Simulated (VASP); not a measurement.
**Which magnetic order does NbCrP take?**

Is NbCrP a ferromagnet or an antiferromagnet at this level? The start is a computed cell from the Materials Project.

Program: VASP 6.6.1. Level of theory: PBE, spin-polarised, from parallel moments; plane waves and PAW (Nb_sv, Cr_pv, P), in the first sound run; inputs show where later runs differ. Results are calculated unless marked as measured.

### Step 1. The structure

Symmetry: Pnma, No. 62, orthorhombic system. Conventional cell: a = 6.288 Å, b = 3.536 Å, c = 7.421 Å, α = 90.00°, β = 90.00°, γ = 90.00°. Nearest to Nb lie 5 P at 2.61 to 2.71 Å and 4 Cr at 2.83 to 2.86 Å. Nearest to Cr lie 4 P at 2.33 to 2.42 Å and 2 Cr at 2.69 Å and 4 Nb at 2.83 to 2.86 Å. Nearest to P lie 4 Cr at 2.33 to 2.42 Å and 5 Nb at 2.61 to 2.71 Å. Farther neighbours are not listed.

As a file:

```
Nb Cr P
1.0
     6.28845    0.00000    0.00000
     0.00000    3.53608    0.00000
     0.00000    0.00000    7.42137
Nb Cr P
4 4 4
Direct
  0.53006 0.25000 0.82671
  0.03006 0.25000 0.67329
  0.96994 0.75000 0.32671
  0.46994 0.75000 0.17329
  0.35702 0.75000 0.56221
  0.14298 0.25000 0.06221
  0.85702 0.75000 0.93779
  0.64298 0.25000 0.43779
  0.26991 0.25000 0.37058
  0.76991 0.25000 0.12942
  0.73009 0.75000 0.62942
  0.23009 0.75000 0.87058
```

### Step 2. Magnetic order, 12 atoms, start order ferro

Each run starts from other signs of the moments at the same geometry and cutoff; gentle mixing helps it keep them. Any wave vector in a name is a fraction of the reciprocal vectors of the first cell as typed.

The input, INCAR:

```
SYSTEM = NbCrP
PREC = Normal
ENCUT = 360
EDIFF = 1E-06
NELM = 150
ISMEAR = -1
SIGMA = 0.05
LREAL = .FALSE.
ALGO = Normal
GGA = PE
NBANDS = 76
ISPIN = 2
MAGMOM = 0 0 0 0 2.5 2.5 2.5 2.5 0 0 0 0
LASPH = .TRUE.
LMAXMIX = 4
LORBIT = 11
LWAVE = .FALSE.
LCHARG = .TRUE.
KPAR = 4
AMIX = 0.2
BMIX = 1E-04
AMIX_MAG = 0.8
BMIX_MAG = 1E-04
```

The input, POSCAR:

```
NbCrP
1.0
    6.2884547106      0.0000000000      0.0000000000
    0.0000000000      3.5360822200      0.0000000000
    0.0000000000      0.0000000000      7.4213666007
Nb Cr P
4 4 4
Direct
    0.5300557600      0.2500000000      0.8267057800
    0.0300557600      0.2500000000      0.6732942200
    0.9699442400      0.7500000000      0.3267057700
    0.4699442400      0.7500000000      0.1732942300
    0.3570215600      0.7500000000      0.5622066200
    0.1429784400      0.2500000000      0.0622066200
    0.8570215600      0.7500000000      0.9377933800
    0.6429784400      0.2500000000      0.4377933800
    0.2699073200      0.2500000000      0.3705804100
    0.7699073200      0.2500000000      0.1294195900
    0.7300926800      0.7500000000      0.6294195900
    0.2300926800      0.7500000000      0.8705804100
```

The input, KPOINTS:

```
Automatic mesh
0
Gamma
8 12 6
0 0 0
```

Potentials, in the order of the species: Nb_sv, Cr_pv and P (PBE family, release 64).

On the command line:

```bash
> mpirun -np 4 vasp_std
```

What it wrote:

```text
[banner, memory and clock lines left out]
running    4 mpi-ranks, on    1 nodes
 distrk:  each k-point on    1 cores,    4 groups
 distr:  one band on    1 cores,    1 groups

 POSCAR found type information on POSCAR NbCrP
 POSCAR found :  3 types and      12 ions
 LDA part: xc-table for (Slater+PW92), standard interpolation
 POSCAR, INCAR and KPOINTS ok, starting setup
 FFT: planning ... GRIDC
 FFT: planning ... GRID_SOFT
 FFT: planning ... GRID
 WAVECAR not read
 entering main loop
       N       E                     dE             d eps       ncg     rms          rms(c)
DAV:   1     0.130443772582E+04    0.13044E+04   -0.52600E+04 43848   0.134E+03
DAV:   2     0.206358437414E+02   -0.12838E+04   -0.12439E+04 42600   0.504E+02
DAV:   3    -0.107395662871E+03   -0.12803E+03   -0.12160E+03 66320   0.143E+02
DAV:   4    -0.117663929934E+03   -0.10268E+02   -0.10077E+02 64088   0.345E+01
DAV:   5    -0.118515884317E+03   -0.85195E+00   -0.84675E+00 74608   0.943E+00    0.364E+01
DAV:   6    -0.112511742739E+03    0.60041E+01   -0.39644E+01 56412   0.281E+01    0.171E+01
DAV:   7    -0.111081360927E+03    0.14304E+01   -0.17027E+01 64704   0.187E+01    0.177E+01
DAV:   8    -0.109528478271E+03    0.15529E+01   -0.10223E+01 56700   0.136E+01    0.678E+00
DAV:   9    -0.109469209942E+03    0.59268E-01   -0.74652E-01 64520   0.313E+00    0.336E+00
DAV:  10    -0.109450354987E+03    0.18855E-01   -0.15437E-01 51720   0.127E+00    0.114E+00
DAV:  11    -0.109449052318E+03    0.13027E-02   -0.29245E-02 63864   0.744E-01    0.756E-01
DAV:  12    -0.109448850793E+03    0.20152E-03   -0.12056E-02 53104   0.622E-01    0.288E-01
DAV:  13    -0.109449121781E+03   -0.27099E-03   -0.15543E-03 62544   0.190E-01    0.139E-01
DAV:  14    -0.109449108238E+03    0.13542E-04   -0.33510E-04 62880   0.888E-02    0.590E-02
DAV:  15    -0.109449095215E+03    0.13023E-04   -0.11141E-04 55472   0.348E-02    0.180E-02
DAV:  16    -0.109449096169E+03   -0.95420E-06   -0.21100E-05 57072   0.172E-02    0.121E-02
DAV:  17    -0.109449095597E+03    0.57191E-06   -0.10443E-06 29408   0.527E-03
   1 F= -.10944910E+03 E0= -.10940955E+03  d E =-.790904E-01  mag=     5.8125
```

Wall time 11 min (4 MPI ranks of AMD EPYC 7R43, shared host); peak memory 4.6 GiB.

Lines that name or quote the potential files are left out of all logs, and their timing lines are given in words.

OUTCAR, selected parts (step 2):

```text
ion  position               nearest neighbor table
   1  0.530  0.250  0.827-  12 2.61  12 2.61  11 2.62  11 2.62  10 2.71   7 2.83   7 2.83   5 2.86
                             5 2.86   8 2.97   6 3.00
   2  0.030  0.250  0.673-  11 2.61  11 2.61  12 2.62  12 2.62   9 2.71   5 2.83   5 2.83   7 2.86
                             7 2.86   6 2.97   8 3.00
   3  0.970  0.750  0.327-   9 2.61   9 2.61  10 2.62  10 2.62  11 2.71   8 2.83   8 2.83   6 2.86
                             6 2.86   7 2.97   5 3.00
   4  0.470  0.750  0.173-  10 2.61  10 2.61   9 2.62   9 2.62  12 2.71   6 2.83   6 2.83   8 2.86
                             8 2.86   5 2.97   7 3.00
   5  0.357  0.750  0.562-   9 2.33   9 2.33  11 2.40  12 2.42   8 2.69   8 2.69   2 2.83   2 2.83
                             1 2.86   1 2.86   4 2.97   3 3.00
   6  0.143  0.250  0.062-  12 2.33  12 2.33  10 2.40   9 2.42   7 2.69   7 2.69   4 2.83   4 2.83
                             3 2.86   3 2.86   2 2.97   1 3.00
   7  0.857  0.750  0.938-  10 2.33  10 2.33  12 2.40  11 2.42   6 2.69   6 2.69   1 2.83   1 2.83
                             2 2.86   2 2.86   3 2.97   4 3.00
   8  0.643  0.250  0.438-  11 2.33  11 2.33   9 2.40  10 2.42   5 2.69   5 2.69   3 2.83   3 2.83
                             4 2.86   4 2.86   1 2.97   2 3.00
   9  0.270  0.250  0.371-   5 2.33   5 2.33   8 2.40   6 2.42   3 2.61   3 2.61   4 2.62   4 2.62
                             2 2.71
  10  0.770  0.250  0.129-   7 2.33   7 2.33   6 2.40   8 2.42   4 2.61   4 2.61   3 2.62   3 2.62
                             1 2.71
  11  0.730  0.750  0.629-   8 2.33   8 2.33   5 2.40   7 2.42   2 2.61   2 2.61   1 2.62   1 2.62
                             3 2.71
  12  0.230  0.750  0.871-   6 2.33   6 2.33   7 2.40   5 2.42   1 2.61   1 2.61   2 2.62   2 2.62
                             4 2.71

  LATTYP: Found a simple orthorhombic cell.
 ALAT       =     3.5360822200
 B/A-ratio  =     1.7783677865
 C/A-ratio  =     2.0987539709

 Subroutine GETGRP returns: Found  8 space group operations
 (whereof  2 operations were pure point group operations)

The static configuration has the point symmetry S_2 .
 The point group associated with its full space group is D_2h.

 Found    140 irreducible k-points:

   k-points           NKPTS =    140   k-points in BZ     NKDIM =    140   number of bands    NBANDS=     76

   dimension x,y,z NGX =    30 NGY =   16 NGZ =   36
   dimension x,y,z NGXF=    60 NGYF=   32 NGZF=   72

   ENCUT  =  360.0 eV  26.46 Ry    5.14 a.u.   9.73  5.47 11.48*2*pi/ulx,y,z

   NELECT =     120.0000    total number of electrons

 k-points in reciprocal lattice and weights: Automatic mesh
   0.00000000  0.00000000  0.00000000       0.002
   0.12500000  0.00000000  0.00000000       0.003
   0.25000000  0.00000000  0.00000000       0.003
   0.37500000  0.00000000  0.00000000       0.003
   0.50000000  0.00000000  0.00000000       0.002
   0.00000000  0.08333333  0.00000000       0.003
   0.12500000  0.08333333  0.00000000       0.007
   0.25000000  0.08333333  0.00000000       0.007
   0.37500000  0.08333333  0.00000000       0.007
[...]
0.37500000  0.50000000  0.50000000       0.003
   0.50000000  0.50000000  0.50000000       0.002

 average (electrostatic) potential at core
       1 -77.0574       2 -77.0574       3 -77.0574       4 -77.0574       5 -64.4174
       6 -64.4174       7 -64.4174       8 -64.4174       9 -77.2487      10 -77.2487
      11 -77.2487      12 -77.2487

 E-fermi :  11.9563

 spin component 1
 k-point     1 :       0.0000    0.0000    0.0000
  band No.  band energies     occupation
    ...
     59      11.2015      1.00000
     60      11.4554      0.99996
     61      11.6090      0.99904
     62      11.6727      0.99658
     63      11.9069      0.72888
     64      12.2229      0.00482
     65      12.4435      0.00006
     66      12.5546      0.00001
     67      12.9034      0.00000
     68      12.9181      0.00000
    ...

 k-point     2 :       0.1250    0.0000    0.0000
  band No.  band energies     occupation
    ...
     59      11.3917      0.99999
     60      11.3981      0.99999
     61      11.5580      0.99965
     62      11.8238      0.93408
     63      11.8876      0.79818
     64      12.2256      0.00456
     65      12.3130      0.00080
     66      12.5663      0.00001
     67      12.9182      0.00000
     68      13.1059      0.00000
    ...

 k-point     3 :       0.2500    0.0000    0.0000
  band No.  band energies     occupation
    ...
     58      11.1846      1.00000
     59      11.2040      1.00000
     60      11.4667      0.99994
     61      11.6800      0.99604
     62      11.7120      0.99252
     63      12.0972      0.05642
     64      12.0986      0.05498
     65      12.2345      0.00382
     66      12.5735      0.00000
     67      12.8842      0.00000
    ...

 k-point     4 :       0.3750    0.0000    0.0000
  band No.  band energies     occupation
    ...
     59      11.2523      1.00000
     60      11.4881      0.99991
     61      11.5515      0.99970
     62      11.7528      0.98322
     63      11.8860      0.80318
     64      12.0500      0.13322
     65      12.3257      0.00062
     66      12.5016      0.00002
     67      12.7474      0.00000
     68      12.7882      0.00000
    ...

 k-point     5 :       0.5000    0.0000    0.0000
  band No.  band energies     occupation
    ...
     60      11.5238      0.99983
     61      11.6067      0.99908
     62      11.6067      0.99908
     63      11.7936      0.96285
     64      11.7936      0.96285
     65      12.5074      0.00002
     66      12.5074      0.00002
     67      12.6610      0.00000
     68      12.6610      0.00000
     69      13.7422      0.00000
    ...

 k-point     6 :       0.0000    0.0833    0.0000
  band No.  band energies     occupation
    ...
     59      11.2129      1.00000
     60      11.5353      0.99978
     61      11.6367      0.99833
     62      11.7756      0.97379
     63      11.8054      0.95345
     64      12.2281      0.00434
     65      12.4489      0.00005
     66      12.5783      0.00000
     67      12.7363      0.00000
     68      13.0934      0.00000
    ...

  Total       -2.5990650     -2.5826759     -3.3581845      0.0000000      0.0000000      0.0000000
  in kB      -25.2335027    -25.0743862    -32.6035550      0.0000000      0.0000000      0.0000000
  external PRESSURE =     -27.6371480 kB  Pullay stress =       0.0000000 kB

  energy-cutoff  :      360.00
  volume of cell :      165.03
      direct lattice vectors                 reciprocal lattice vectors
     6.288454711  0.000000000  0.000000000     0.159021579  0.000000000  0.000000000
     0.000000000  3.536082220  0.000000000     0.000000000  0.282798854  0.000000000
     0.000000000  0.000000000  7.421366601     0.000000000  0.000000000  0.134746072

 POSITION                                       TOTAL-FORCE (eV/Angst)
 -----------------------------------------------------------------------------------
      3.33323      0.88402      6.13529         0.053770     -0.000000      0.007738
      0.18900      0.88402      4.99676         0.053770      0.000000     -0.007738
      6.09945      2.65206      2.42460        -0.053770     -0.000000      0.007738
      2.95522      2.65206      1.28608        -0.053770     -0.000000     -0.007738
      2.24511      2.65206      4.17234         0.004899      0.000000     -0.185542
      0.89911      0.88402      0.46166        -0.004899     -0.000000     -0.185542
      5.38934      2.65206      6.95971         0.004899     -0.000000      0.185542
      4.04334      0.88402      3.24903        -0.004899     -0.000000      0.185542
      1.69730      0.88402      2.75021         0.028917     -0.000000     -0.062378
      4.84153      0.88402      0.96047         0.028917      0.000000      0.062378
      4.59115      2.65206      4.67115        -0.028917     -0.000000      0.062378
      1.44693      2.65206      6.46090        -0.028917     -0.000000     -0.062378
 -----------------------------------------------------------------------------------
    total drift:                                0.000244      0.000000     -0.000187

  FREE ENERGIE OF THE ION-ELECTRON SYSTEM (eV)
  ---------------------------------------------------
  free  energy   TOTEN  =      -109.4490955971 eV

  energy  without entropy=     -109.3700051674  energy(sigma->0) =     -109.40955038

 total charge
# of ion       s       p       d       tot
------------------------------------------
    1        2.151   6.023   2.477  10.651
    2        2.151   6.023   2.477  10.651
    3        2.151   6.023   2.477  10.651
    4        2.151   6.023   2.477  10.651
    5        0.324   6.362   4.330  11.016
    6        0.324   6.362   4.330  11.016
    7        0.324   6.362   4.330  11.016
    8        0.324   6.362   4.330  11.016
    9        0.990   1.524   0.000   2.513
   10        0.990   1.524   0.000   2.513
   11        0.990   1.524   0.000   2.513
   12        0.990   1.524   0.000   2.513
--------------------------------------------------
tot         13.859  55.635  27.229  96.723

 magnetization (x)
# of ion       s       p       d       tot
------------------------------------------
    1       -0.003   0.001  -0.016  -0.018
    2       -0.003   0.001  -0.016  -0.018
    3       -0.003   0.001  -0.016  -0.018
    4       -0.003   0.001  -0.016  -0.018
    5        0.012   0.023   1.372   1.407
    6        0.012   0.023   1.372   1.407
    7        0.012   0.023   1.372   1.407
    8        0.012   0.023   1.372   1.407
    9       -0.005  -0.022   0.000  -0.026
   10       -0.005  -0.022   0.000  -0.026
   11       -0.005  -0.022   0.000  -0.026
   12       -0.005  -0.022   0.000  -0.026
--------------------------------------------------
tot          0.018   0.009   5.424   5.451

[... 6 further parts left out ...]
```

The magnetic state follows from one typed start and may not be the lowest.

Numbers from this step:

```
electronic cycles                                 : 17
electrons                                         : 120
free energy (TOTEN)                               : -109.4491 eV
energy at zero smearing                           : -109.4096 eV
Fermi energy                                      : 11.96 eV
moment of the cell, from the last line of the log : 5.812 μB
metallic                                          : yes
```

Spin moment in the PAW sphere by atom:

```csv
atom,spin moment in the PAW sphere (μB)
Nb1,-0.02
Nb2,-0.02
Nb3,-0.02
Nb4,-0.02
Cr5,1.41
Cr6,1.41
Cr7,1.41
Cr8,1.41
P9,-0.03
P10,-0.03
P11,-0.03
P12,-0.03
```

Force by atom:

```csv
atom,x (eV/Å),y (eV/Å),z (eV/Å),size
Nb1,0.054,0.000,0.008,0.054
Nb2,0.054,0.000,-0.008,0.054
Nb3,-0.054,0.000,0.008,0.054
Nb4,-0.054,0.000,-0.008,0.054
Cr5,0.005,0.000,-0.186,0.186
Cr6,-0.005,0.000,-0.186,0.186
Cr7,0.005,0.000,0.186,0.186
Cr8,-0.005,0.000,0.186,0.186
P9,0.029,0.000,-0.062,0.069
P10,0.029,0.000,0.062,0.069
P11,-0.029,0.000,0.062,0.069
P12,-0.029,0.000,-0.062,0.069
```

Spin density in the ac plane at fractional y = 0.250, with atoms of Nb and Cr and P within 0.2 Å of it.

Values in e/Å³, 11 rows by 16 columns, each cell a mean:
```
0.0 0.1 0.1 0.1 0.0 0.0 0.0 0.0 0.0 0.0 0.0 0.0 0.0 0.0 0.0 0.0
0.0 0.0 0.0 0.0 0.0 0.0 0.0 0.0 0.0 0.0 0.0 0.0 0.0 0.0 0.0 0.0
0.0 0.0 0.0 0.0 0.0 0.0 0.0 0.0 0.0 0.0 0.0 0.0 0.0 0.0 0.0 0.0
0.0 0.0 0.0 0.0 0.0 0.0 0.0 0.0 0.0 0.0 0.0 0.0 0.0 0.0 0.0 0.0
0.0 0.0 0.0 0.0 0.0 0.0 0.0 0.0 0.0 0.1 0.1 0.0 0.0 0.0 0.0 0.0
0.0 0.0 0.0 0.0 0.0 0.0 0.0 0.0 0.1 0.6 1.0 0.6 0.2 0.0 0.0 0.0
0.0 0.0 0.0 0.0 0.0 0.0 0.0 0.0 0.2 0.6 1.1 0.7 0.2 0.0 0.0 0.0
0.0 0.0 0.0 0.0 0.0 0.0 0.0 0.0 0.0 0.0 0.1 0.1 0.0 0.0 0.0 0.0
0.0 0.0 0.0 0.0 0.0 0.0 0.0 0.0 0.0 0.0 0.0 0.0 0.0 0.0 0.0 0.0
0.1 0.4 0.8 0.5 0.1 0.0 0.0 0.0 0.0 0.0 0.0 0.0 0.0 0.0 0.0 0.0
0.2 0.7 1.3 0.7 0.2 0.0 0.0 0.0 0.0 0.0 0.0 0.0 0.0 0.0 0.0 0.0
```
Columns run along a (6.3 Å), rows up along c (7.4 Å). Atoms in or near the plane, at fractional coordinates: Nb at (0.53, 0.83), Nb at (0.03, 0.67), Cr at (0.14, 0.06), Cr at (0.64, 0.44), P at (0.27, 0.37), P at (0.77, 0.13).

Valence density in the ac plane at fractional y = 0.250, with atoms of Nb and Cr and P within 0.2 Å of it. It is the smooth field of the valence electrons, not physical close to the nuclei.

Values in units of 1e0 e/Å³, 11 rows by 16 columns, each cell a mean:
```
0.3 0.6 1.0 0.6 0.3 0.2 0.3 0.9 1.5 1.2 0.5 0.3 0.3 0.2 0.2 0.2
0.3 0.3 0.2 0.2 0.2 0.3 0.9 3.7 6.0 5.1 1.9 0.4 0.2 0.2 0.2 0.2
2.8 2.4 0.9 0.3 0.2 0.2 0.6 2.3 3.9 3.3 1.2 0.3 0.2 0.2 0.5 1.6
6.3 5.4 2.1 0.4 0.2 0.2 0.2 0.3 0.4 0.4 0.3 0.2 0.2 0.3 1.0 3.9
2.4 1.9 0.7 0.3 0.2 0.2 0.2 0.2 0.2 0.4 0.6 0.4 0.3 0.2 0.4 1.4
0.2 0.3 0.4 0.5 0.6 0.5 0.4 0.3 0.8 4.3 7.5 4.6 0.9 0.2 0.2 0.2
0.2 0.3 0.6 0.5 0.1 0.5 0.7 0.4 0.8 4.7 8.2 5.2 1.0 0.3 0.2 0.2
0.2 0.3 0.5 0.6 0.5 0.6 0.6 0.3 0.3 0.5 0.7 0.6 0.4 0.3 0.2 0.2
0.2 0.3 0.5 0.5 0.5 0.4 0.3 0.2 0.2 0.3 0.5 0.7 0.6 0.6 0.5 0.3
0.7 3.5 6.2 3.8 0.8 0.3 0.2 0.2 0.2 0.3 0.6 0.5 0.0 0.4 0.7 0.4
0.9 5.5 9.4 5.9 1.1 0.3 0.2 0.2 0.2 0.3 0.4 0.6 0.6 0.6 0.5 0.4
```
Columns run along a (6.3 Å), rows up along c (7.4 Å). Atoms in or near the plane, at fractional coordinates: Nb at (0.53, 0.83), Nb at (0.03, 0.67), Cr at (0.14, 0.06), Cr at (0.64, 0.44), P at (0.27, 0.37), P at (0.77, 0.13).

The largest moment at the end is 1.41 μB, and the moments of the cell sum to 5.81 μB.

(Continued in part 2 of 3.)

[Lines on the potential files, build, host, timing and source positions are cut from VASP's logs without a mark.]

[Logs are printed without paths, hosts, clocks, repeated set-up lines and the standing remarks that a program may print on its own settings, such as how far it seeks lower states.]

[Hosts, paths, dates, database ids (printed as entryN), source tags and the programs' standing remarks are cut or masked in the printed files.]

[Runs that stopped without an error message from VASP are left out.]

[In band tables of VASP the shares of atoms and orbitals are scaled to a sum of 1 inside the atoms' spheres.]
